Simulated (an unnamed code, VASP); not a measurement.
## La2O3: VASP beside the unnamed code

One calculation is typed for both programs; each brings its own data sets. How far apart do they land? The cell is taken from a series of runs on this material, whose earlier steps may have relaxed, scaled, displaced or heated it; both programs get it as it stands.

Calculated with the unnamed code; plane waves, with VASP 6.6.1 beside it; LDA.

## Step 1: Set-up

It takes space group P-3m1 (No. 164, trigonal). The conventional cell has a = 3.922 Å, b = 3.922 Å, c = 5.869 Å, α = 90.00°, β = 90.00°, γ = 120.00°. Nearest to O lie 4 La at 2.35 to 2.38 Å. Nearest to O lie 6 La at 2.68 Å. Nearest to La lie 7 O at 2.35 to 2.68 Å. Farther neighbours and most contacts between anions are not listed.

Structure file:

```cif
data_structure
_symmetry_space_group_name_H-M 'P 1'
_symmetry_Int_Tables_number 1
_cell_length_a 3.9219
_cell_length_b 3.9219
_cell_length_c 5.8691
_cell_angle_alpha 90.000
_cell_angle_beta 90.000
_cell_angle_gamma 120.000
_cell_volume 78.18
loop_
_atom_site_label
_atom_site_type_symbol
_atom_site_fract_x
_atom_site_fract_y
_atom_site_fract_z
_atom_site_occupancy
O1 O 0.66667 0.33333 0.35114 1
O2 O 0.33333 0.66667 0.64886 1
O3 O 0.00000 0.00000 0.00000 1
La4 La 0.66667 0.33333 0.75680 1
La5 La 0.33333 0.66667 0.24320 1
```

## Step 2: VASP: zone-centre phonons, LDA

Second derivatives magnify differences that forces hide, and they need a tight electronic threshold.

Lines of VASP's logs that name or quote its potential files are left out.

The input, INCAR:

```
SYSTEM = La2O3
PREC = Accurate
ENCUT = 600
EDIFF = 1E-08
NELM = 200
ISMEAR = 0
SIGMA = 0.01
LREAL = .FALSE.
ALGO = Normal
GGA = CA
NBANDS = 26
LASPH = .TRUE.
LORBIT = 11
LWAVE = .FALSE.
LCHARG = .FALSE.
ISIF = 2
IBRION = 8
LEPSILON = .TRUE.
GGA_COMPAT = .FALSE.
EFERMI = MIDGAP
LMAXMIX = 6
KPAR = 2
```

The input, POSCAR:

```
La2O3
1.0
    3.9219376130      0.0000000000      0.0000000000
   -1.9609688065      3.3964976049      0.0000000000
    0.0000000000      0.0000000000      5.8690873174
O La
3 2
Direct
    0.6666666667      0.3333333333      0.3511444082
    0.3333333333      0.6666666667      0.6488555918
    0.0000000000      0.0000000000      0.0000000000
    0.6666666667      0.3333333333      0.7568004843
    0.3333333333      0.6666666667      0.2431995157
```

The input, KPOINTS:

```
Automatic mesh
0
Gamma
9 9 4
0 0 0
```

Potentials, in the order of the species: O and La (LDA family, release 64).

Run with:

```bash
$ mpirun -np 2 vasp_std
```

Numbers of over 12 decimals in the logs are rounded to 6 here.

The program printed:

```text
[banner, memory and clock lines left out]
running    2 mpi-ranks, on    1 nodes
 distrk:  each k-point on    1 cores,    2 groups
 distr:  one band on    1 cores,    1 groups

 POSCAR found type information on POSCAR O La
 POSCAR found :  2 types and       5 ions
 LDA part: xc-table for (Slater(with rela. corr.)+CA(PZ))
 , standard interpolation
 POSCAR, INCAR and KPOINTS ok, starting setup
 FFT: planning ... GRIDC
 FFT: planning ... GRID_SOFT
 FFT: planning ... GRID
 WAVECAR not read
 entering main loop
       N       E                     dE             d eps       ncg     rms          rms(c)
DAV:   1     0.481230830525E+03    0.48123E+03   -0.17176E+04  2292   0.270E+03
DAV:   2     0.889632172540E+02   -0.39227E+03   -0.37970E+03  3100   0.388E+02
DAV:   3    -0.334900578955E+02   -0.12245E+03   -0.11916E+03  3842   0.215E+02
DAV:   4    -0.503239442332E+02   -0.16834E+02   -0.16804E+02  3800   0.851E+01
DAV:   5    -0.514355041587E+02   -0.11116E+01   -0.11109E+01  3824   0.254E+01    0.148E+01
DAV:   6    -0.461432315005E+02    0.52923E+01   -0.48336E+01  3520   0.409E+01    0.775E+00
DAV:   7    -0.459921666174E+02    0.15106E+00   -0.54181E+00  4400   0.228E+01    0.355E+00
DAV:   8    -0.459121305348E+02    0.80036E-01   -0.59570E-01  3832   0.622E+00    0.119E+00
DAV:   9    -0.458932871164E+02    0.18843E-01   -0.87986E-02  3992   0.232E+00    0.361E-01
DAV:  10    -0.458939987882E+02   -0.71167E-03   -0.24873E-02  3808   0.106E+00    0.176E-01
DAV:  11    -0.458942989674E+02   -0.30018E-03   -0.82147E-03  4168   0.677E-01    0.129E-01
DAV:  12    -0.458941078133E+02    0.19115E-03   -0.28603E-03  3680   0.329E-01    0.380E-02
DAV:  13    -0.458941289436E+02   -0.21130E-04   -0.77959E-04  3992   0.191E-01    0.313E-02
DAV:  14    -0.458941125362E+02    0.16407E-04   -0.13422E-04  3960   0.104E-01    0.479E-03
DAV:  15    -0.458941133569E+02   -0.82074E-06   -0.78199E-06  3464   0.219E-02    0.238E-03
DAV:  16    -0.458941134243E+02   -0.67384E-07   -0.94352E-07  4336   0.772E-03    0.864E-04
DAV:  17    -0.458941134291E+02   -0.47612E-08   -0.54480E-08  3200   0.170E-03
   1 F= -.45894113E+02 E0= -.45894113E+02  d E =0.000000E+00
 Linear response reoptimize wavefunctions to high precision
DAV:   1    -0.458941134256E+02    0.34906E-08   -0.28826E-08  3528   0.145E-03
DAV:   2    -0.458941134257E+02   -0.18372E-09   -0.26450E-09  2376   0.603E-04
DAV:   3    -0.458941134258E+02   -0.41837E-10   -0.55208E-10  2312   0.430E-04
 Linear response G [H, r] |phi>, progress :
  Direction:   1
       N       E                     dE             d eps       ncg     rms
RMM:   1    -0.160167866409E+03   -0.16017E+03    0.57924E+02  3601   0.304E+02
RMM:   2    -0.126241644398E+03    0.33926E+02   -0.11512E+02  3738   0.104E+02
RMM:   3    -0.137626899645E+03   -0.11385E+02   -0.93217E+01  5285   0.375E+01
RMM:   4    -0.139536068558E+03   -0.19092E+01   -0.10165E+01  5706   0.147E+01
RMM:   5    -0.140264024251E+03   -0.72796E+00   -0.34600E+00  5840   0.709E+00
RMM:   6    -0.140519876526E+03   -0.25585E+00   -0.10493E+00  5809   0.424E+00
RMM:   7    -0.140599355961E+03   -0.79479E-01   -0.38912E-01  5700   0.244E+00
RMM:   8    -0.140629027065E+03   -0.29671E-01   -0.14161E-01  5514   0.156E+00
RMM:   9    -0.140639949008E+03   -0.10922E-01   -0.68305E-02  5492   0.987E-01
RMM:  10    -0.140644749494E+03   -0.48005E-02   -0.26206E-02  5292   0.690E-01
RMM:  11    -0.140646568313E+03   -0.18188E-02   -0.14915E-02  5187   0.487E-01
RMM:  12    -0.140647311659E+03   -0.74335E-03   -0.71608E-03  5090   0.385E-01
RMM:  13    -0.140647641571E+03   -0.32991E-03   -0.73113E-03  4992   0.314E-01
RMM:  14    -0.140647804739E+03   -0.16317E-03   -0.36025E-03  4958   0.281E-01
RMM:  15    -0.140647888291E+03   -0.83552E-04   -0.32167E-03  4952   0.256E-01
RMM:  16    -0.140647964078E+03   -0.75787E-04   -0.25871E-03  4954   0.244E-01
RMM:  17    -0.140648022979E+03   -0.58901E-04   -0.28238E-03  4983   0.235E-01
RMM:  18    -0.140648045101E+03   -0.22122E-04   -0.20624E-03  4974   0.230E-01
RMM:  19    -0.140648058526E+03   -0.13425E-04   -0.21084E-03  4959   0.227E-01
 Linear response G [H, r] |phi>, progress :
  Direction:   2
       N       E                     dE             d eps       ncg     rms
 LRF_COMMUTATOR internal error: the vector H(1)-e(1) S(1) |phi(0)> is not orthog
 onal to |phi(0)> (-1.438648731204818E-004,-4.600616762551191E-014)
 LRF_COMMUTATOR internal error: the vector H(1)-e(1) S(1) |phi(0)> is not orthog
 onal to |phi(0)> (2.282317965132750E-004,2.189860705964497E-014)
RMM:   1    -0.158898143281E+03   -0.15890E+03    0.58613E+02  3591   0.302E+02
 LRF_COMMUTATOR internal error: the vector H(1)-e(1) S(1) |phi(0)> is not orthog
 onal to |phi(0)> (-1.438648731204818E-004,-4.600616762551191E-014)
 LRF_COMMUTATOR internal error: the vector H(1)-e(1) S(1) |phi(0)> is not orthog
 onal to |phi(0)> (2.282317965132750E-004,2.189860705964497E-014)
[...]
RMM:  22    -0.370964817304E+00   -0.12468E-07   -0.71157E-07  5014   0.396E-03    0.958E-05
RMM:  23    -0.370964838069E+00   -0.20765E-07   -0.74673E-07  5022   0.397E-03    0.893E-05
 first order change of Fermi-energy   0.33139E+00
 force on displaced ion       1 direction 3 :   0.000  -0.000  -8.309
 Born effective charge ion    1 direction 3 :   0.000  -0.000  -2.640
 Linear response progress:
[...]
Linear response progress:
  Degree of freedom:   4/  6
       N       E                     dE             d eps       ncg     rms          rms(c)
RMM:   1    -0.375084775754E+00   -0.37508E+00    0.18770E-01  5155   0.276E+00
RMM:   2    -0.366178349768E+00    0.89064E-02   -0.12301E-02  3975   0.887E-01    0.113E-01
RMM:   3    -0.368114747216E+00   -0.19364E-02   -0.45422E-03  3747   0.303E-01    0.587E-02
RMM:   4    -0.369148994488E+00   -0.10342E-02   -0.12380E-03  4246   0.271E-01    0.208E-02
RMM:   5    -0.369195985534E+00   -0.46991E-04   -0.47279E-04  5032   0.833E-02    0.139E-02
RMM:   6    -0.369192894588E+00    0.30909E-05   -0.39781E-05  4894   0.433E-02    0.696E-03
RMM:   7    -0.369194692726E+00   -0.17981E-05   -0.83441E-06  5319   0.239E-02    0.337E-03
RMM:   8    -0.369210782227E+00   -0.16090E-04    0.27869E-05  5232   0.151E-02    0.149E-03
RMM:   9    -0.369209295671E+00    0.14866E-05    0.22038E-05  5392   0.927E-03    0.425E-04
RMM:  10    -0.369210995344E+00   -0.16997E-05    0.17980E-05  5267   0.653E-03    0.395E-04
RMM:  11    -0.369210918121E+00    0.77223E-07    0.13321E-05  5259   0.472E-03    0.223E-04
RMM:  12    -0.369210779486E+00    0.13864E-06    0.90753E-06  5030   0.419E-03    0.632E-05
RMM:  13    -0.369211151294E+00   -0.37181E-06    0.43611E-06  5113   0.350E-03    0.483E-05
RMM:  14    -0.369211354712E+00   -0.20342E-06    0.24755E-06  4955   0.332E-03    0.266E-05
RMM:  15    -0.369211371073E+00   -0.16361E-07    0.18069E-06  5013   0.310E-03    0.194E-05
RMM:  16    -0.369211568132E+00   -0.19706E-06    0.10631E-06  4970   0.303E-03    0.168E-05
RMM:  17    -0.369211538339E+00    0.29793E-07    0.10701E-06  4993   0.297E-03    0.502E-06
RMM:  18    -0.369211584464E+00   -0.46125E-07    0.85218E-07  4934   0.294E-03    0.149E-05
RMM:  19    -0.369211594055E+00   -0.95910E-08    0.69779E-07  4978   0.290E-03    0.108E-05
RMM:  20    -0.369211609160E+00   -0.15105E-07    0.70774E-07  4989   0.289E-03    0.226E-05
RMM:  21    -0.369211627517E+00   -0.18357E-07    0.52322E-07  5011   0.289E-03    0.369E-05
RMM:  22    -0.369211635881E+00   -0.83645E-08    0.60764E-07  4991   0.289E-03    0.366E-05
RMM:  23    -0.369211637612E+00   -0.17310E-08    0.33620E-07  5016   0.289E-03    0.373E-05
RMM:  24    -0.369211650311E+00   -0.12699E-07    0.41066E-07  5014   0.290E-03    0.326E-05
 first order change of Fermi-energy  -0.87746E-04
 force on displaced ion       3 direction 3 :  -0.000   0.000  -5.755
 Born effective charge ion    3 direction 3 :   0.000   0.000  -2.533
 Linear response progress:
  Degree of freedom:   5/  6
       N       E                     dE             d eps       ncg     rms          rms(c)
RMM:   1    -0.220185442728E+00   -0.22019E+00   -0.16180E+00 12208   0.413E+01
RMM:   2    -0.246613658583E+00   -0.26428E-01   -0.85918E-02 14310   0.262E+00    0.146E-01
RMM:   3    -0.251146252251E+00   -0.45326E-02   -0.31212E-02 20417   0.827E-01    0.100E-01
RMM:   4    -0.251997040038E+00   -0.85079E-03   -0.51394E-03 22316   0.329E-01    0.771E-02
RMM:   5    -0.253219258362E+00   -0.12222E-02   -0.15336E-03 20658   0.233E-01    0.154E-02
RMM:   6    -0.253468016169E+00   -0.24876E-03   -0.94134E-04 23531   0.122E-01    0.103E-02
RMM:   7    -0.253476834313E+00   -0.88181E-05   -0.36849E-04 22785   0.798E-02    0.942E-03
RMM:   8    -0.253608504490E+00   -0.13167E-03   -0.17364E-04 23135   0.499E-02    0.356E-03
RMM:   9    -0.253664927794E+00   -0.56423E-04   -0.13778E-04 22076   0.353E-02    0.274E-03
RMM:  10    -0.253708403671E+00   -0.43476E-04   -0.19743E-04 22382   0.252E-02    0.119E-03
RMM:  11    -0.253739428149E+00   -0.31024E-04   -0.23199E-04 21538   0.195E-02    0.112E-03
RMM:  12    -0.253716948754E+00    0.22479E-04   -0.21265E-04 21545   0.148E-02    0.112E-03
RMM:  13    -0.253721173248E+00   -0.42245E-05   -0.19219E-04 21229   0.122E-02    0.124E-03
 first order change of Fermi-energy   0.35440E-04
 force on displaced ion       4 direction 1 :  -6.661  -0.007   0.005
 Born effective charge ion    4 direction 1 :   4.220   0.000  -0.000
 Linear response progress:
  Degree of freedom:   6/  6
       N       E                     dE             d eps       ncg     rms          rms(c)
RMM:   1    -0.272195485856E+00   -0.27220E+00   -0.14260E+00  3107   0.398E+01
RMM:   2    -0.299168201042E+00   -0.26973E-01   -0.90818E-02  3633   0.292E+00    0.154E-01
RMM:   3    -0.304188829726E+00   -0.50206E-02   -0.36381E-02  4705   0.961E-01    0.118E-01
RMM:   4    -0.305092553061E+00   -0.90372E-03   -0.55173E-03  5443   0.366E-01    0.942E-02
RMM:   5    -0.306321135852E+00   -0.12286E-02   -0.21814E-03  4568   0.326E-01    0.300E-02
RMM:   6    -0.306519499400E+00   -0.19836E-03   -0.11692E-03  5845   0.141E-01    0.196E-02
RMM:   7    -0.306719430955E+00   -0.19993E-03   -0.50600E-04  5429   0.116E-01    0.206E-02
RMM:   8    -0.306781738499E+00   -0.62308E-04   -0.20092E-04  5499   0.733E-02    0.103E-02
RMM:   9    -0.306843897538E+00   -0.62159E-04   -0.10524E-04  5820   0.409E-02    0.679E-03
RMM:  10    -0.306916547406E+00   -0.72650E-04   -0.38624E-05  5497   0.291E-02    0.347E-03
RMM:  11    -0.306960270193E+00   -0.43723E-04   -0.23832E-05  5642   0.204E-02    0.140E-03
RMM:  12    -0.306968042069E+00   -0.77719E-05   -0.11893E-05  5383   0.163E-02    0.645E-04
RMM:  13    -0.306970318870E+00   -0.22768E-05   -0.87081E-06  5468   0.124E-02    0.543E-04
RMM:  14    -0.306980655190E+00   -0.10336E-04   -0.32721E-06  5195   0.109E-02    0.304E-04
[...]
RMM:  21    -0.306980680373E+00   -0.16504E-05   -0.43892E-07  5090   0.724E-03    0.160E-04
RMM:  22    -0.306981183435E+00   -0.50306E-06   -0.11099E-07  5051   0.720E-03    0.128E-04
RMM:  23    -0.306981086838E+00    0.96598E-07    0.56447E-07  5031   0.716E-03    0.160E-04
RMM:  24    -0.306981189537E+00   -0.10270E-06   -0.80651E-09  5042   0.711E-03    0.174E-04
RMM:  25    -0.306981095248E+00    0.94290E-07    0.10364E-06  5024   0.716E-03    0.197E-04
RMM:  26    -0.306981287171E+00   -0.19192E-06   -0.60092E-07  5054   0.715E-03    0.206E-04
RMM:  27    -0.306981220579E+00    0.66592E-07    0.82559E-07  5044   0.720E-03    0.214E-04
RMM:  28    -0.306981303597E+00   -0.83018E-07    0.14453E-08  5061   0.719E-03    0.220E-04
 first order change of Fermi-energy   0.13619E+00
 force on displaced ion       4 direction 3 :   0.000   0.000 -13.658
 Born effective charge ion    4 direction 3 :   0.000   0.000   3.911
 Born effective charges drift removed
 Linear response finished
```

[end of part 1 of 3]

[Lines on the potential files, build, host, timing and source positions are cut from VASP's logs without a mark.]

[Logs are printed without paths, hosts, clocks, repeated set-up lines and the standing remarks that a program may print on its own settings, such as how far it seeks lower states.]

[Hosts, paths, dates, database ids (printed as entryN), source tags and the programs' standing remarks are cut or masked in the printed files.]

[VASP runs that did not converge can be left out without a line of their own.]
